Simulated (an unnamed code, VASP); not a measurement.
**TaC: VASP beside the unnamed code**

Aim: how closely do two programs agree when they are given the same cell, functional and k mesh? The cell is taken from a series of runs on this material, whose earlier steps may have relaxed, scaled, displaced or heated it; both programs get it as it stands.

Method: plane waves, with VASP 6.6.1 beside it; LDA, in the unnamed code.

**1. Set-up**

It takes space group I4/mmm (No. 139, tetragonal). Conventional cell: a = 3.118 Å, b = 3.118 Å, c = 4.458 Å, α = 90.00°, β = 90.00°, γ = 90.00°. C has 6 Ta at 2.20 to 2.23 Å nearest. Nearest to Ta lie 6 C at 2.20 to 2.23 Å. Farther neighbours are not listed.

**2. VASP: zone-centre phonons, LDA, pair 1**

Second derivatives magnify differences that forces hide, and they need a tight electronic threshold.

Lines of VASP's logs that name or quote its potential files are left out.

Contents of INCAR:

```
SYSTEM = TaC
PREC = Accurate
ENCUT = 600
EDIFF = 1E-08
NELM = 120
ISMEAR = 1
SIGMA = 0.2
LREAL = .FALSE.
ALGO = Normal
GGA = PW92
NBANDS = 13
LASPH = .TRUE.
LORBIT = 11
LWAVE = .FALSE.
LCHARG = .FALSE.
ISIF = 2
IBRION = 8
GGA_COMPAT = .FALSE.
KPAR = 2
```

Contents of POSCAR:

```
TaC
1.0
    0.0000000000      2.2045016706      2.2289532253
    2.2045016706      0.0000000000      2.2289532253
    2.2045016706      2.2045016706      0.0000000000
C Ta
1 1
Direct
    0.5000000000      0.5000000000      0.5000000000
    0.0000000000      0.0000000000      0.0000000000
```

Contents of KPOINTS:

```
Automatic mesh
0
Gamma
16 16 16
0 0 0
```

PAW data sets: C and Ta_pv (LDA family, release 64).

On the command line:

```
$ mpirun -np 2 vasp_std
```

Numbers of over 12 decimals in the logs are rounded to 6 here.

What it wrote:

```text
[banner, memory and clock lines left out]
running    2 mpi-ranks, on    1 nodes
 distrk:  each k-point on    1 cores,    2 groups
 distr:  one band on    1 cores,    1 groups

 POSCAR found type information on POSCAR C Ta
 POSCAR found :  2 types and       2 ions
|                                                                             |
|               ----> ADVICE to this user running VASP <----                  |
|                                                                             |
|     You enforced a specific xc type in the INCAR file but a different       |
|     [... a line on the potential file left out ...]
|     I HOPE YOU KNOW WHAT YOU ARE DOING!                                     |
|                                                                             |

 LDA part: xc-table for (Slater(with rela. corr.)+PW92), standard interpolation
 POSCAR, INCAR and KPOINTS ok, starting setup
 FFT: planning ... GRIDC
 FFT: planning ... GRID_SOFT
 FFT: planning ... GRID
 WAVECAR not read
 entering main loop
       N       E                     dE             d eps       ncg     rms          rms(c)
DAV:   1     0.860567781513E+02    0.86057E+02   -0.87315E+03  9074   0.126E+03
DAV:   2    -0.247353670243E+02   -0.11079E+03   -0.10585E+03 10724   0.316E+02
DAV:   3    -0.277654636213E+02   -0.30301E+01   -0.29984E+01 11307   0.466E+01
DAV:   4    -0.277889911134E+02   -0.23527E-01   -0.23512E-01  9934   0.438E+00
DAV:   5    -0.277891507068E+02   -0.15959E-03   -0.15959E-03 11114   0.339E-01    0.253E+01
DAV:   6    -0.243768531325E+02    0.34123E+01   -0.93774E+00 10551   0.271E+01    0.930E+00
DAV:   7    -0.243297118020E+02    0.47141E-01   -0.45685E-01 10594   0.529E+00    0.602E+00
DAV:   8    -0.242977224761E+02    0.31989E-01   -0.11244E-01 10759   0.237E+00    0.106E+00
DAV:   9    -0.242921969642E+02    0.55255E-02   -0.14411E-02 10544   0.737E-01    0.116E-01
DAV:  10    -0.242921709251E+02    0.26039E-04   -0.73550E-04 11104   0.326E-01    0.445E-02
DAV:  11    -0.242921183275E+02    0.52598E-04   -0.10234E-04 10822   0.870E-02    0.728E-03
DAV:  12    -0.242921190578E+02   -0.73029E-06   -0.96636E-06 10599   0.271E-02    0.498E-03
DAV:  13    -0.242921189710E+02    0.86793E-07   -0.67898E-08 11241   0.257E-03    0.362E-03
DAV:  14    -0.242921189009E+02    0.70049E-07   -0.18298E-07 10709   0.283E-03    0.323E-04
DAV:  15    -0.242921189015E+02   -0.52432E-09   -0.56596E-09  5628   0.622E-04
   1 F= -.24292119E+02 E0= -.24292935E+02  d E =0.244963E-02
 Linear response reoptimize wavefunctions to high precision
DAV:   1    -0.242921189016E+02   -0.13188E-09   -0.45363E-10  6547   0.188E-04
DAV:   2    -0.242921189016E+02    0.11596E-10   -0.72785E-11  4987   0.664E-05
 Linear response DOF=           4
 Linear response progress:
  Degree of freedom:   1/  4
       N       E                     dE             d eps       ncg     rms          rms(c)
RMM:   1    -0.125108901083E+00   -0.12511E+00    0.24455E-02 35416   0.219E+00
RMM:   2    -0.119917789676E+00    0.51911E-02   -0.35189E-03 27793   0.411E-01    0.161E-01
RMM:   3    -0.120187992690E+00   -0.27020E-03   -0.95180E-04 24568   0.192E-01    0.746E-02
RMM:   4    -0.121069388732E+00   -0.88140E-03   -0.49858E-04 25922   0.133E-01    0.166E-02
RMM:   5    -0.121099509497E+00   -0.30121E-04   -0.20374E-05 28842   0.346E-02    0.350E-03
RMM:   6    -0.121111389618E+00   -0.11880E-04   -0.15995E-06 29224   0.795E-03    0.130E-03
RMM:   7    -0.121101967810E+00    0.94218E-05   -0.18194E-07 29493   0.241E-03    0.236E-04
RMM:   8    -0.121104318850E+00   -0.23510E-05   -0.33482E-08 30335   0.804E-04    0.116E-04
RMM:   9    -0.121103167754E+00    0.11511E-05   -0.19185E-08 29693   0.300E-04    0.148E-05
RMM:  10    -0.121103072742E+00    0.95011E-07   -0.12950E-08 33313   0.963E-05    0.754E-06
RMM:  11    -0.121103118720E+00   -0.45978E-07   -0.96547E-09 31631   0.307E-05    0.213E-06
RMM:  12    -0.121103144839E+00   -0.26119E-07    0.26047E-09 30830   0.128E-05    0.826E-07
RMM:  13    -0.121103145397E+00   -0.55772E-09   -0.93988E-10 22815   0.548E-06    0.304E-07
 first order change of Fermi-energy   0.13341E-03
 force on displaced ion       1 direction 1 : -13.971   0.000   0.000
 Linear response progress:
  Degree of freedom:   2/  4
       N       E                     dE             d eps       ncg     rms          rms(c)
RMM:   1    -0.123795135837E+00   -0.12380E+00    0.29628E-02 19830   0.214E+00
RMM:   2    -0.119274121326E+00    0.45210E-02   -0.33418E-03 15597   0.400E-01    0.157E-01
RMM:   3    -0.119546936503E+00   -0.27282E-03   -0.90286E-04 13705   0.186E-01    0.730E-02
RMM:   4    -0.120412125684E+00   -0.86519E-03   -0.48162E-04 14357   0.130E-01    0.160E-02
RMM:   5    -0.120434918457E+00   -0.22793E-04   -0.18823E-05 16166   0.332E-02    0.332E-03
RMM:   6    -0.120443580171E+00   -0.86617E-05   -0.14104E-06 16264   0.751E-03    0.118E-03
RMM:   7    -0.120434717072E+00    0.88631E-05   -0.17086E-07 16557   0.228E-03    0.225E-04
RMM:   8    -0.120436701479E+00   -0.19844E-05   -0.86088E-08 16888   0.738E-04    0.111E-04
RMM:   9    -0.120435729555E+00    0.97192E-06   -0.34329E-11 16593   0.272E-04    0.174E-05
RMM:  10    -0.120435569410E+00    0.16015E-06   -0.13595E-08 18368   0.908E-05    0.815E-06
RMM:  11    -0.120435638099E+00   -0.68689E-07   -0.10010E-08 17049   0.298E-05    0.165E-06
RMM:  12    -0.120435660253E+00   -0.22155E-07    0.10601E-09 17171   0.119E-05    0.632E-07
RMM:  13    -0.120435660037E+00    0.21630E-09    0.18527E-09 11482   0.512E-06    0.261E-07
 first order change of Fermi-energy  -0.13349E-04
 force on displaced ion       1 direction 3 :   0.000   0.000 -11.958
 Linear response progress:
  Degree of freedom:   3/  4
       N       E                     dE             d eps       ncg     rms          rms(c)
RMM:   1    -0.139180618491E+00   -0.13918E+00    0.10906E+01 16663   0.261E+01
RMM:   2    -0.168557594615E+00   -0.29377E-01   -0.29319E-02 25650   0.161E+00    0.122E-01
RMM:   3    -0.167549300381E+00    0.10083E-02   -0.13619E-03 29480   0.256E-01    0.594E-02
RMM:   4    -0.166840742169E+00    0.70856E-03   -0.23490E-04 31661   0.111E-01    0.213E-02
RMM:   5    -0.166633375567E+00    0.20737E-03   -0.23693E-05 32073   0.279E-02    0.418E-03
RMM:   6    -0.166624837970E+00    0.85376E-05   -0.45366E-06 31653   0.938E-03    0.105E-03
RMM:   7    -0.166620474362E+00    0.43636E-05   -0.35636E-06 33122   0.316E-03    0.387E-04
RMM:   8    -0.166622048892E+00   -0.15745E-05   -0.11622E-06 33028   0.137E-03    0.111E-04
RMM:   9    -0.166623067609E+00   -0.10187E-05   -0.63334E-07 32129   0.635E-04    0.523E-05
RMM:  10    -0.166623686750E+00   -0.61914E-06   -0.28618E-07 31335   0.359E-04    0.179E-05
RMM:  11    -0.166623879387E+00   -0.19264E-06   -0.18486E-07 33462   0.196E-04    0.509E-06
RMM:  12    -0.166623899468E+00   -0.20081E-07   -0.97735E-08 33861   0.107E-04    0.225E-06
RMM:  13    -0.166623878601E+00    0.20867E-07   -0.53095E-08 31394   0.653E-05    0.493E-06
RMM:  14    -0.166623891909E+00   -0.13308E-07   -0.30275E-08 26030   0.412E-05    0.463E-06
RMM:  15    -0.166623920047E+00   -0.28138E-07   -0.17703E-08 28478   0.292E-05    0.333E-06
RMM:  16    -0.166623925439E+00   -0.53920E-08   -0.82935E-09 22121   0.187E-05    0.332E-06
 first order change of Fermi-energy  -0.65826E-05
 force on displaced ion       2 direction 1 : -13.966   0.000   0.000
 Linear response progress:
  Degree of freedom:   4/  4
       N       E                     dE             d eps       ncg     rms          rms(c)
RMM:   1    -0.140902995542E+00   -0.14090E+00    0.10759E+01  9454   0.259E+01
RMM:   2    -0.169858491562E+00   -0.28955E-01   -0.29325E-02 14383   0.161E+00    0.114E-01
RMM:   3    -0.168911805349E+00    0.94669E-03   -0.13228E-03 16471   0.249E-01    0.558E-02
RMM:   4    -0.168229713787E+00    0.68209E-03   -0.21478E-04 17583   0.105E-01    0.205E-02
RMM:   5    -0.168017562218E+00    0.21215E-03   -0.23243E-05 17852   0.268E-02    0.369E-03
RMM:   6    -0.168015291905E+00    0.22703E-05   -0.40781E-06 17570   0.904E-03    0.101E-03
RMM:   7    -0.168012206854E+00    0.30851E-05   -0.45955E-06 18449   0.304E-03    0.379E-04
RMM:   8    -0.168013452514E+00   -0.12457E-05   -0.14476E-06 18307   0.129E-03    0.116E-04
RMM:   9    -0.168014512604E+00   -0.10601E-05   -0.76803E-07 18188   0.589E-04    0.475E-05
RMM:  10    -0.168014989867E+00   -0.47726E-06   -0.55860E-07 17516   0.325E-04    0.198E-05
RMM:  11    -0.168015161999E+00   -0.17213E-06   -0.25073E-07 18500   0.178E-04    0.782E-06
RMM:  12    -0.168015246914E+00   -0.84915E-07   -0.15923E-07 19022   0.978E-05    0.124E-06
RMM:  13    -0.168015246255E+00    0.65941E-09   -0.91306E-08 17048   0.569E-05    0.203E-06
 first order change of Fermi-energy   0.19021E-03
 force on displaced ion       2 direction 3 :   0.000   0.000 -11.954
 Linear response finished
```

OUTCAR, selected parts (step 2):

```text
ion  position               nearest neighbor table
   1  0.500  0.500  0.500-   2 2.20   2 2.20   2 2.20   2 2.20   2 2.23   2 2.23
   2  0.000  0.000  0.000-   1 2.20   1 2.20   1 2.20   1 2.20   1 2.23   1 2.23

  LATTYP: Found a body centered tetragonal cell.
 ALAT       =     3.1176361608
 C/A-ratio  =     1.4298995202

 Subroutine GETGRP returns: Found 16 space group operations
 (whereof 16 operations were pure point group operations)

The static configuration has the point symmetry D_4h.

 Found    349 irreducible k-points:

   k-points           NKPTS =    349   k-points in BZ     NKDIM =    349   number of bands    NBANDS=     13

   dimension x,y,z NGX =    28 NGY =   28 NGZ =   28
   dimension x,y,z NGXF=    56 NGYF=   56 NGZF=   56

   ENCUT  =  600.0 eV  44.10 Ry    6.64 a.u.   6.26  6.26  6.23*2*pi/ulx,y,z

   NELECT =      15.0000    total number of electrons

 k-points in reciprocal lattice and weights: Automatic mesh
   0.00000000  0.00000000  0.00000000       0.000
   0.06250000  0.00000000  0.00000000       0.002
   0.12500000  0.00000000  0.00000000       0.002
   0.18750000 -0.00000000  0.00000000       0.002
   0.25000000  0.00000000  0.00000000       0.002
   0.31250000  0.00000000  0.00000000       0.002
   0.37500000 -0.00000000  0.00000000       0.002
   0.43750000  0.00000000  0.00000000       0.002
   0.50000000  0.00000000  0.00000000       0.001
[...]
-0.31250000  0.18750000  0.50000000       0.001
  -0.25000000  0.25000000  0.50000000       0.000

 average (electrostatic) potential at core
       1 -50.7020       2 -35.3643

  Total        0.1774873      0.1774873     -0.9076233      0.0000000      0.0000000      0.0000000
  in kB       13.1258051     13.1258051    -67.1219279      0.0000000      0.0000000      0.0000000
  external PRESSURE =     -13.6234393 kB  Pullay stress =       0.0000000 kB

  energy-cutoff  :      600.00
  volume of cell :       21.66
      direct lattice vectors                 reciprocal lattice vectors
     0.000000000  2.204501671  2.228953225    -0.226808628  0.226808628  0.224320544
     2.204501671  0.000000000  2.228953225     0.226808628 -0.226808628  0.224320544
     2.204501671  2.204501671  0.000000000     0.226808628  0.226808628 -0.224320544

 POSITION                                       TOTAL-FORCE (eV/Angst)
 -----------------------------------------------------------------------------------
      2.20450      2.20450      2.22895         0.000000     -0.000000      0.000000
      0.00000      0.00000      0.00000        -0.000000      0.000000     -0.000000
 -----------------------------------------------------------------------------------
    total drift:                                0.000000      0.000000      0.000000

 Eigenvectors and eigenvalues of the dynamical matrix
 ----------------------------------------------------

   1 f  =   17.411218 THz   109.397911 2PiTHz  580.775730 cm-1    72.006981 meV
             X         Y         Z           dx          dy          dz
      2.204502  2.204502  2.228953     0.968389   -0.000000    0.000000
      0.000000  0.000000  0.000000    -0.249445    0.000000    0.000000

   2 f  =   17.411218 THz   109.397911 2PiTHz  580.775730 cm-1    72.006981 meV
             X         Y         Z           dx          dy          dz
      2.204502  2.204502  2.228953     0.000000    0.968389    0.000000
      0.000000  0.000000  0.000000     0.000000   -0.249445   -0.000000

   3 f  =   16.107816 THz   101.208394 2PiTHz  537.298914 cm-1    66.616545 meV
             X         Y         Z           dx          dy          dz
      2.204502  2.204502  2.228953    -0.000000    0.000000   -0.968387
      0.000000  0.000000  0.000000    -0.000000    0.000000    0.249454

   4 f/i=    0.000644 THz     0.004048 2PiTHz    0.021490 cm-1     0.002664 meV
             X         Y         Z           dx          dy          dz
      2.204502  2.204502  2.228953    -0.000000   -0.000000    0.249454
      0.000000  0.000000  0.000000    -0.000000   -0.000000    0.968387

   5 f/i=    0.000857 THz     0.005382 2PiTHz    0.028574 cm-1     0.003543 meV
             X         Y         Z           dx          dy          dz
      2.204502  2.204502  2.228953    -0.069461   -0.239578   -0.000000
      0.000000  0.000000  0.000000    -0.269661   -0.930086   -0.000000

   6 f/i=    0.000857 THz     0.005382 2PiTHz    0.028574 cm-1     0.003543 meV
             X         Y         Z           dx          dy          dz
      2.204502  2.204502  2.228953    -0.239578    0.069461    0.000000
      0.000000  0.000000  0.000000    -0.930086    0.269661    0.000000

 ELASTIC MODULI CONTR FROM IONIC RELAXATION (kBar)
 Direction    XX          YY          ZZ          XY          YZ          ZX
 --------------------------------------------------------------------------------
 XX           0.0000      0.0000      0.0000      0.0000      0.0000      0.0000
 YY           0.0000      0.0000      0.0000      0.0000      0.0000      0.0000
 ZZ           0.0000      0.0000      0.0000      0.0000      0.0000      0.0000
 XY           0.0000      0.0000      0.0000      0.0000      0.0000      0.0000
 YZ           0.0000      0.0000      0.0000      0.0000      0.0000      0.0000
 ZX           0.0000      0.0000      0.0000      0.0000      0.0000      0.0000
 --------------------------------------------------------------------------------
```

(Continued in part 2 of 2.)

[Lines on the potential files, build, host, timing and source positions are cut from VASP's logs without a mark.]

[Logs are printed without paths, hosts, clocks, repeated set-up lines and the standing remarks that a program may print on its own settings, such as how far it seeks lower states.]

[Hosts, paths, dates, database ids (printed as entryN), source tags and the programs' standing remarks are cut or masked in the printed files.]

[VASP runs that did not converge can be left out without a line of their own.]
